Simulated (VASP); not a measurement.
# LuSb (Fm-3m) in VASP: a series of runs

The runs below take LuSb through single point, with LDA.

Program: VASP 6.6.1. These are calculated values, not measurements. Logs are shortened: lines on timing, memory, paths and dates and some standing lists are left out, and cuts for length are marked.

## 1. The cell of the first run

It takes space group Fm-3m (No. 225, cubic). Conventional cell: a = 4.479 Å, b = 4.479 Å, c = 4.479 Å, α = 90.00°, β = 90.00°, γ = 90.00°. Within 3.0 Å of Lu (site symmetry m-3m) lie 6 Sb at 2.24 Å. Sb (site symmetry m-3m) has 6 Lu at 2.24 Å within 3.0 Å.

## 2. Single point, LDA

INCAR

```
PREC     = Accurate       # precision mode
ENCUT    = 520            # plane-wave cutoff, eV
EDIFF    = 1E-6           # SCF threshold, eV
ISMEAR   = -1             # smearing method
SIGMA    = 0.05           # smearing width, eV
LREAL    = False          # projectors in reciprocal space
LASPH    = True           # aspherical terms in the spheres
NELM     = 80             # most SCF steps
ALGO     = Normal         # electronic algorithm
ISIF     = 2              # what is computed and relaxed
LWAVE    = False          # write WAVECAR
LCHARG   = False          # write CHGCAR
GGA      = CA             # functional
NBANDS   = 22             # bands
```

KPOINTS

```
Automatic mesh
0
Gamma
  10 10 10
```

POSCAR

```
LuSb
1.0
    0.0000000000      2.2393981164      2.2393981164
    2.2393981164      0.0000000000      2.2393981164
    2.2393981164      2.2393981164      0.0000000000
Lu Sb
1 1
Direct
    0.0000000000      0.0000000000      0.0000000000
    0.5000000000      0.5000000000      0.5000000000
```

Potentials or basis: VASP PAW PBE potentials, release 64 (Lu, Sb).

Run with:

```sh
cat potpaw_PBE.64/Lu/POTCAR potpaw_PBE.64/Sb/POTCAR > POTCAR
mpirun -np 1 vasp_std > vasp.out
```

OUTCAR:

```text
PREC = Accurate
   ENCUT = 520
   EDIFF = 1E-6
   ISMEAR = -1
   LREAL = False
   LASPH = True
   NELM = 80
   ISIF = 2
   GGA = CA

 ion  position               nearest neighbor table
   1  0.000  0.000  0.000-   2 2.24   2 2.24   2 2.24   2 2.24   2 2.24   2 2.24
   2  0.500  0.500  0.500-   1 2.24   1 2.24   1 2.24   1 2.24   1 2.24   1 2.24

  LATTYP: Found a face centered cubic cell.
 ALAT       =     4.4787962328

  Lattice vectors:

 A1 = (   0.0000000000,   2.2393981164,   2.2393981164)
 A2 = (   2.2393981164,   0.0000000000,   2.2393981164)
 A3 = (   2.2393981164,   2.2393981164,   0.0000000000)

Analysis of symmetry for initial positions (statically):
=====================================================================
 Subroutine PRICEL returns:
 Original cell was already a primitive cell.

 Routine SETGRP: Setting up the symmetry group for a
 face centered cubic supercell.

 Subroutine GETGRP returns: Found 48 space group operations
 (whereof 48 operations were pure point group operations)
 out of a pool of 48 trial point group operations.

The static configuration has the point symmetry O_h .

Analysis of symmetry for dynamics (positions and initial velocities):
=====================================================================
 Subroutine PRICEL returns:
 Original cell was already a primitive cell.

 Routine SETGRP: Setting up the symmetry group for a
 face centered cubic supercell.

 Subroutine GETGRP returns: Found 48 space group operations
 (whereof 48 operations were pure point group operations)
 out of a pool of 48 trial point group operations.

The dynamic configuration has the point symmetry O_h .

 Subroutine INISYM returns: Found 48 space group operations
 (whereof 48 operations are pure point group operations),
 and found     1 'primitive' translations

----------------------------------------------------------------------------------------

                                     Primitive cell

  volume of cell :      22.4607

  direct lattice vectors                    reciprocal lattice vectors
     0.000000000  2.239398116  2.239398116    -0.223274279  0.223274279  0.223274279
     2.239398116  0.000000000  2.239398116     0.223274279 -0.223274279  0.223274279
[... 78 lines left out ...]
   ICHARG =      2    charge: 1-file 2-atom 10-const
   ISPIN  =      1    spin polarized calculation?
   LNONCOLLINEAR =      F non collinear calculations
   LSORBIT =      F    spin-orbit coupling
   LASPH  =      T    aspherical Exc in radial PAW
   ENCUT  =  520.0 eV  38.22 Ry    6.18 a.u.   5.89  5.89  5.89*2*pi/ulx,y,z
   NELM   =     80;   NELMIN=  2; NELMDL= -5     # of ELM steps
   EDIFF  = 0.1E-05   stopping-criterion for ELM
   LREAL  =      F    real-space projection
   EDIFFG = 0.1E-04   stopping-criterion for IOM
   NSW    =      0    number of steps for IOM
   IBRION =     -1    ionic relax: 0-MD 1-quasi-New 2-CG
   NFREE  =      0    steps in history (QN), initial steepest desc. (CG)
   ISIF   =      2    stress and relaxation
   ISYM   =      2    0-nonsym 1-usesym 2-fastsym
   POTIM  = 0.5000    time-step for ionic-motion
   TEBEG  =    0.0;   TEEND  =   0.0 temperature during run
   PSTRESS=    0.0 pullay stress
   NELECT =      30.0000    total number of electrons
   NUPDOWN=      -1.0000    fix difference up-down
   EMIN   =  10.00;   EMAX   =-10.00  energy-range for DOS
   EFERMI =   0.00;   METHOD = LEGACY
   ISMEAR =    -1;   SIGMA  =   0.05  broadening in eV -4-tet -1-fermi 0-gaus
   EFERMI_NEDOS =   21; number of points for ismear=-14 and -15
   IALGO  =     38    algorithm
   IMIX   =      4    mixing-type and parameters
     AMIX     =   0.40;   BMIX     =  1.00
     AMIX_MAG =   1.60;   BMIX_MAG =  1.00
  volume/ion in A,a.u.               =      11.23        75.79
  Fermi-wavevector in a.u.,A,eV,Ry     =   1.802910  3.407005 44.225505  3.250483
  Thomas-Fermi vector in A             =   2.863129
   LORBIT       =      0    0 simple, 1 ext, 2 COOP (PROOUT), +10 PAW based schemes
   GGA     = CA    functional components
   LHFCALC =     F    Hartree Fock is set to
   AEXX    =    0.0000 exact exchange contribution
   IVDW    =     0    specifies the selected vdW correction
   LEPSILON=     F    determine dielectric tensor
   LRPA    =     F    only Hartree local field effects (RPA)
 non-spin polarized calculation
  energy-cutoff  :      520.00
  volume of cell :       22.46
 maximum number of plane-waves:       620
   NGX = 11   NGY = 11   NGZ = 11

 number of electron      29.9999996 magnetization

 Free energy of the ion-electron system (eV)
  ---------------------------------------------------
  ext. energy  EPLUGINS =         0.00000000
  ---------------------------------------------------
  free energy    TOTEN  =         3.19871146 eV

  energy without entropy =        3.20488606  energy(sigma->0) =        3.20179876

 E-fermi :  15.1538     XC(G=0): -15.6494

 val. band max:       15.0994070053   @ k =   0.1000   0.1000   0.0000
 cond. band min:      15.1624393631   @ k =   0.2000   0.1000   0.0000
 fundamental gap:      0.0630323579
 Fermi energy:        15.1537974153

 k-point     1 :       0.0000    0.0000    0.0000
  band No.  band energies     occupation
      1     -40.7750      2.00000
      2     -11.7933      2.00000
      3     -11.7933      2.00000
      4     -11.7933      2.00000
      5      -0.2571      2.00000
      6       9.4961      2.00000
[... 589 lines left out ...]
     21      28.7966      0.00000
     22      30.4794      0.00000

 [... further k-points ...]

------------------------ aborting loop because EDIFF is reached ----------------------------------------

  FORCE on cell =-STRESS in cart. coord.  units (eV):
  Direction    XX          YY          ZZ          XY          YZ          ZX
  --------------------------------------------------------------------------------------
  -------------------------------------------------------------------------------------
  Total       47.6940356     47.6940356     47.6940356     -0.0000000      0.0000000     -0.0000000
  in kB     3402.1286542   3402.1286542   3402.1286542     -0.0000000      0.0000000     -0.0000000
  external PRESSURE =    3402.1286542 kB  Pullay stress =       0.0000000 kB

 VOLUME and BASIS-vectors are now :
 -----------------------------------------------------------------------------
  energy-cutoff  :      520.00
  volume of cell :       22.46
      direct lattice vectors                 reciprocal lattice vectors
     0.000000000  2.239398116  2.239398116    -0.223274279  0.223274279  0.223274279
     2.239398116  0.000000000  2.239398116     0.223274279 -0.223274279  0.223274279
     2.239398116  2.239398116  0.000000000     0.223274279  0.223274279 -0.223274279

 POSITION                                       TOTAL-FORCE (eV/Angst)
 -----------------------------------------------------------------------------------
      0.00000      0.00000      0.00000         0.000000      0.000000      0.000000
      2.23940      2.23940      2.23940         0.000000      0.000000      0.000000
 -----------------------------------------------------------------------------------
    total drift:                                0.000000     -0.000000     -0.000000

  FREE ENERGIE OF THE ION-ELECTRON SYSTEM (eV)
  ---------------------------------------------------
  free  energy   TOTEN  =         3.1987114589 eV

  energy  without entropy=        3.2048860640  energy(sigma->0) =        3.20179876
```

OSZICAR:

```text
N       E                     dE             d eps       ncg     rms          rms(c)
DAV:   1     0.142520449929E+03    0.14252E+03   -0.11257E+04  2722   0.434E+03
DAV:   2     0.134329496356E+02   -0.12909E+03   -0.12275E+03  2316   0.470E+02
DAV:   3     0.284359960681E+01   -0.10589E+02   -0.10439E+02  2290   0.903E+01
DAV:   4     0.241801945265E+01   -0.42558E+00   -0.42419E+00  2754   0.171E+01
DAV:   5     0.240333685616E+01   -0.14683E-01   -0.14681E-01  2578   0.295E+00    0.128E+01
DAV:   6     0.307981915445E+01    0.67648E+00   -0.46445E+00  3128   0.898E+01    0.735E+00
DAV:   7     0.319551980089E+01    0.11570E+00   -0.44286E-01  2890   0.236E+01    0.458E+00
DAV:   8     0.319847489722E+01    0.29551E-02   -0.18327E-01  3186   0.318E+00    0.741E-01
DAV:   9     0.319734435037E+01   -0.11305E-02   -0.22056E-02  2688   0.497E+00    0.501E-01
DAV:  10     0.319875738979E+01    0.14130E-02   -0.95322E-03  3102   0.385E+00    0.640E-02
DAV:  11     0.319870363277E+01   -0.53757E-04   -0.79672E-04  3062   0.278E-01    0.761E-02
DAV:  12     0.319871014549E+01    0.65127E-05   -0.32554E-05  3514   0.128E-01    0.236E-02
DAV:  13     0.319871137670E+01    0.12312E-05   -0.11771E-05  3110   0.804E-02    0.877E-03
DAV:  14     0.319871145886E+01    0.82158E-07   -0.76001E-07  1778   0.213E-02
   1 F= 0.31987115E+01 E0= 0.32017988E+01  d E =-.617461E-02
```

Wall time 14 s (1 thread of AMD EPYC 9R45 (Zen 5), shared host); peak memory 0.12 GiB.

Results:

* Free energy: 3.1987 eV
* Pressure: 340.2 GPa
* Band gap on the k mesh: zero (bands 15 and 16 overlap by 2.96 eV)

Caveat: the cell stands under pressure; the PAW data sets were made with another functional, which shifts forces and pressure a little; spin-orbit coupling is left out, which moves the levels of the heavy elements.

## 3. Single point, LDA

This run uses another cell than the first one, of 16.85 Å³/atom.

INCAR

```
SYSTEM = LuSb
PREC = Accurate ; ENCUT = 520
EDIFF = 1E-6 ; ISMEAR = -1
SIGMA = 0.05 ; LREAL = .FALSE.
LASPH = .TRUE. ; NELM = 80
ALGO = Normal ; ISIF = 2
LWAVE = .FALSE. ; LCHARG = .FALSE.
GGA = CA ; NBANDS = 22
```

KPOINTS

```
regular mesh
0
G
  10 10 10
  0 0 0
```

POSCAR

```
LuSb
1.0
    0.0000000000      2.5634709186      2.5634709186
    2.5634709186      0.0000000000      2.5634709186
    2.5634709186      2.5634709186      0.0000000000
Lu Sb
1 1
Direct
    0.0000000000      0.0000000000      0.0000000000
    0.5000000000      0.5000000000      0.5000000000
```

Potentials or basis: VASP PAW PBE potentials, release 64 (Lu, Sb).

Run with:

```sh
cat potpaw_PBE.64/Lu/POTCAR potpaw_PBE.64/Sb/POTCAR > POTCAR
mpirun -np 1 vasp_std > vasp.out
```

OUTCAR:

```text
SYSTEM = LuSb
   PREC = Accurate
   ENCUT = 520
   EDIFF = 1E-6
   ISMEAR = -1
   LREAL = .FALSE.
   LASPH = .TRUE.
   NELM = 80
   ISIF = 2
   GGA = CA

 ion  position               nearest neighbor table
   1  0.000  0.000  0.000-   2 2.56   2 2.56   2 2.56   2 2.56   2 2.56   2 2.56
   2  0.500  0.500  0.500-   1 2.56   1 2.56   1 2.56   1 2.56   1 2.56   1 2.56

  LATTYP: Found a face centered cubic cell.
 ALAT       =     5.1269418372

  Lattice vectors:

 A1 = (   0.0000000000,   2.5634709186,   2.5634709186)
 A2 = (   2.5634709186,   0.0000000000,   2.5634709186)
 A3 = (   2.5634709186,   2.5634709186,   0.0000000000)

Analysis of symmetry for initial positions (statically):
=====================================================================
 Subroutine PRICEL returns:
 Original cell was already a primitive cell.

 Routine SETGRP: Setting up the symmetry group for a
 face centered cubic supercell.

 Subroutine GETGRP returns: Found 48 space group operations
 (whereof 48 operations were pure point group operations)
 out of a pool of 48 trial point group operations.

The static configuration has the point symmetry O_h .

Analysis of symmetry for dynamics (positions and initial velocities):
=====================================================================
 Subroutine PRICEL returns:
 Original cell was already a primitive cell.

 Routine SETGRP: Setting up the symmetry group for a
 face centered cubic supercell.

 Subroutine GETGRP returns: Found 48 space group operations
 (whereof 48 operations were pure point group operations)
 out of a pool of 48 trial point group operations.

The dynamic configuration has the point symmetry O_h .

 Subroutine INISYM returns: Found 48 space group operations
 (whereof 48 operations are pure point group operations),
 and found     1 'primitive' translations

[... 105 lines left out ...]
   NELECT =      30.0000    total number of electrons
   NUPDOWN=      -1.0000    fix difference up-down
   EMIN   =  10.00;   EMAX   =-10.00  energy-range for DOS
   EFERMI =   0.00;   METHOD = LEGACY
   ISMEAR =    -1;   SIGMA  =   0.05  broadening in eV -4-tet -1-fermi 0-gaus
   EFERMI_NEDOS =   21; number of points for ismear=-14 and -15
   IALGO  =     38    algorithm
   IMIX   =      4    mixing-type and parameters
     AMIX     =   0.40;   BMIX     =  1.00
     AMIX_MAG =   1.60;   BMIX_MAG =  1.00
  volume/ion in A,a.u.               =      16.85       113.68
  Fermi-wavevector in a.u.,A,eV,Ry     =   1.574987  2.976293 33.750377  2.480583
  Thomas-Fermi vector in A             =   2.676038
   LORBIT       =      0    0 simple, 1 ext, 2 COOP (PROOUT), +10 PAW based schemes
   GGA     = CA    functional components
   LHFCALC =     F    Hartree Fock is set to
   AEXX    =    0.0000 exact exchange contribution
   IVDW    =     0    specifies the selected vdW correction
   LEPSILON=     F    determine dielectric tensor
   LRPA    =     F    only Hartree local field effects (RPA)
 non-spin polarized calculation
  energy-cutoff  :      520.00
  volume of cell :       33.69
 maximum number of plane-waves:       934
   NGX = 13   NGY = 13   NGZ = 13

 number of electron      30.0000003 magnetization

 Free energy of the ion-electron system (eV)
  ---------------------------------------------------
  ext. energy  EPLUGINS =         0.00000000
  ---------------------------------------------------
  free energy    TOTEN  =        -8.96664560 eV

  energy without entropy =       -8.96234772  energy(sigma->0) =       -8.96449666

 E-fermi :   9.5363     XC(G=0): -13.1884

 val. band max:        9.3767069827   @ k =   0.4000   0.4000   0.0000
 cond. band min:       9.5558980362   @ k =   0.5000   0.5000   0.0000
 fundamental gap:      0.1791910535
 Fermi energy:         9.5363065664

 k-point     1 :       0.0000    0.0000    0.0000
  band No.  band energies     occupation
      1     -45.7636      2.00000
      2     -16.7852      2.00000
      3     -16.7852      2.00000
      4     -16.7852      2.00000
      5      -3.6060      2.00000
      6       4.6749      2.00000
[... 589 lines left out ...]
     21      18.4968      0.00000
     22      21.9672      0.00000

 [... further k-points ...]

------------------------ aborting loop because EDIFF is reached ----------------------------------------

  FORCE on cell =-STRESS in cart. coord.  units (eV):
  Direction    XX          YY          ZZ          XY          YZ          ZX
  --------------------------------------------------------------------------------------
  -------------------------------------------------------------------------------------
  Total       16.2859569     16.2859569     16.2859569      0.0000000      0.0000000      0.0000000
  in kB      774.4772842    774.4772842    774.4772842      0.0000000      0.0000000      0.0000000
  external PRESSURE =     774.4772842 kB  Pullay stress =       0.0000000 kB

 VOLUME and BASIS-vectors are now :
 -----------------------------------------------------------------------------
  energy-cutoff  :      520.00
  volume of cell :       33.69
      direct lattice vectors                 reciprocal lattice vectors
     0.000000000  2.563470919  2.563470919    -0.195048048  0.195048048  0.195048048
     2.563470919  0.000000000  2.563470919     0.195048048 -0.195048048  0.195048048
     2.563470919  2.563470919  0.000000000     0.195048048  0.195048048 -0.195048048

 POSITION                                       TOTAL-FORCE (eV/Angst)
 -----------------------------------------------------------------------------------
      0.00000      0.00000      0.00000         0.000000      0.000000      0.000000
      2.56347      2.56347      2.56347        -0.000000     -0.000000     -0.000000
 -----------------------------------------------------------------------------------
    total drift:                               -0.000000      0.000000      0.000000

  FREE ENERGIE OF THE ION-ELECTRON SYSTEM (eV)
  ---------------------------------------------------
  free  energy   TOTEN  =        -8.9666455986 eV

  energy  without entropy=       -8.9623477186  energy(sigma->0) =       -8.96449666
```

OSZICAR:

```text
N       E                     dE             d eps       ncg     rms          rms(c)
DAV:   1     0.135453147413E+03    0.13545E+03   -0.11593E+04  2702   0.433E+03
DAV:   2     0.218200529851E+01   -0.13327E+03   -0.12670E+03  2296   0.468E+02
DAV:   3    -0.888231825720E+01   -0.11064E+02   -0.10925E+02  2350   0.884E+01
DAV:   4    -0.938488548621E+01   -0.50257E+00   -0.50068E+00  2846   0.168E+01
DAV:   5    -0.939904287669E+01   -0.14157E-01   -0.14155E-01  2622   0.273E+00    0.750E+00
DAV:   6    -0.903235763429E+01    0.36669E+00   -0.14965E+00  3162   0.552E+01    0.403E+00
DAV:   7    -0.897780495231E+01    0.54553E-01   -0.18045E-01  3136   0.960E+00    0.201E+00
DAV:   8    -0.896667981558E+01    0.11125E-01   -0.37464E-02  3130   0.136E+00    0.251E-01
DAV:   9    -0.896671752209E+01   -0.37707E-04   -0.32467E-03  3128   0.111E+00    0.161E-01
DAV:  10    -0.896665644285E+01    0.61079E-04   -0.77762E-04  3066   0.652E-01    0.422E-02
DAV:  11    -0.896664732640E+01    0.91164E-05   -0.87433E-05  2540   0.730E-02    0.196E-02
DAV:  12    -0.896664554553E+01    0.17809E-05   -0.83058E-06  2968   0.759E-02    0.310E-03
DAV:  13    -0.896664559860E+01   -0.53064E-07   -0.74574E-07  1692   0.956E-03
   1 F= -.89666456E+01 E0= -.89644967E+01  d E =-.429788E-02
```

It took 21 s on 1 thread of AMD EPYC 9R45 (Zen 5), shared host; peak memory 0.15 GiB.

Results:

- Free energy: -8.9666 eV
- Pressure: 77.4 GPa
- Band gap on the k mesh: zero (bands 15 and 16 overlap by 0.95 eV)

Caveat: the cell stands under pressure; the PAW data sets were made with another functional, which shifts forces and pressure a little; spin-orbit coupling is left out, which moves the levels of the heavy elements.

## 4. Single point, LDA (16.85 Å³/atom)

This run uses another cell than the first one, of 16.85 Å³/atom.

INCAR

```
ALGO     = Normal         # electronic algorithm
EDIFF    = 1E-6           # SCF threshold, eV
ENCUT    = 520            # plane-wave cutoff, eV
GGA      = CA             # functional
ISIF     = 2              # what is computed and relaxed
ISMEAR   = -1             # smearing method
LASPH    = T              # aspherical terms in the spheres
LCHARG   = T              # write CHGCAR
LELF     = T              # ELF
LREAL    = F              # projectors in reciprocal space
LVHAR    = T            
LWAVE    = F              # write WAVECAR
NBANDS   = 22             # bands
NELM     = 100            # most SCF steps
PREC     = Accurate       # precision mode
SIGMA    = 0.05           # smearing width, eV
```

KPOINTS

```
k-points
0
Gamma
  10 10 10
```

POSCAR is that of step 3.

Run with:

```sh
cat potpaw_PBE.64/Lu/POTCAR potpaw_PBE.64/Sb/POTCAR > POTCAR
mpirun -np 1 vasp_std > vasp.out
```

It took 23 s on 1 thread of AMD EPYC 9R45 (Zen 5), shared host; peak memory 0.15 GiB.

Results (log left out):

| Quantity | Value |
| --- | --- |
| Free energy | -8.9666 eV |
| Pressure | 77.4 GPa |
| Band gap on the k mesh | zero (bands 15 and 16 overlap by 0.95 eV) |

Levels at points of the mesh, in eV from the Fermi level:
```csv
k point,band 13,band 14,band 15,band 16,band 17,band 18
"(0.00, 0.00, 0.00)",0.53,0.53,0.53,2.35,2.35,2.68
"(0.50, 0.00, 0.00)",-4.61,-3.12,-3.12,3.94,3.94,4.49
"(0.50, 0.50, 0.00)",-3.85,-2.31,0.02,0.02,4.07,4.66
```

Caveat: the cell stands under pressure; the PAW data sets were made with another functional, which shifts forces and pressure a little; spin-orbit coupling is left out, which moves the levels of the heavy elements.
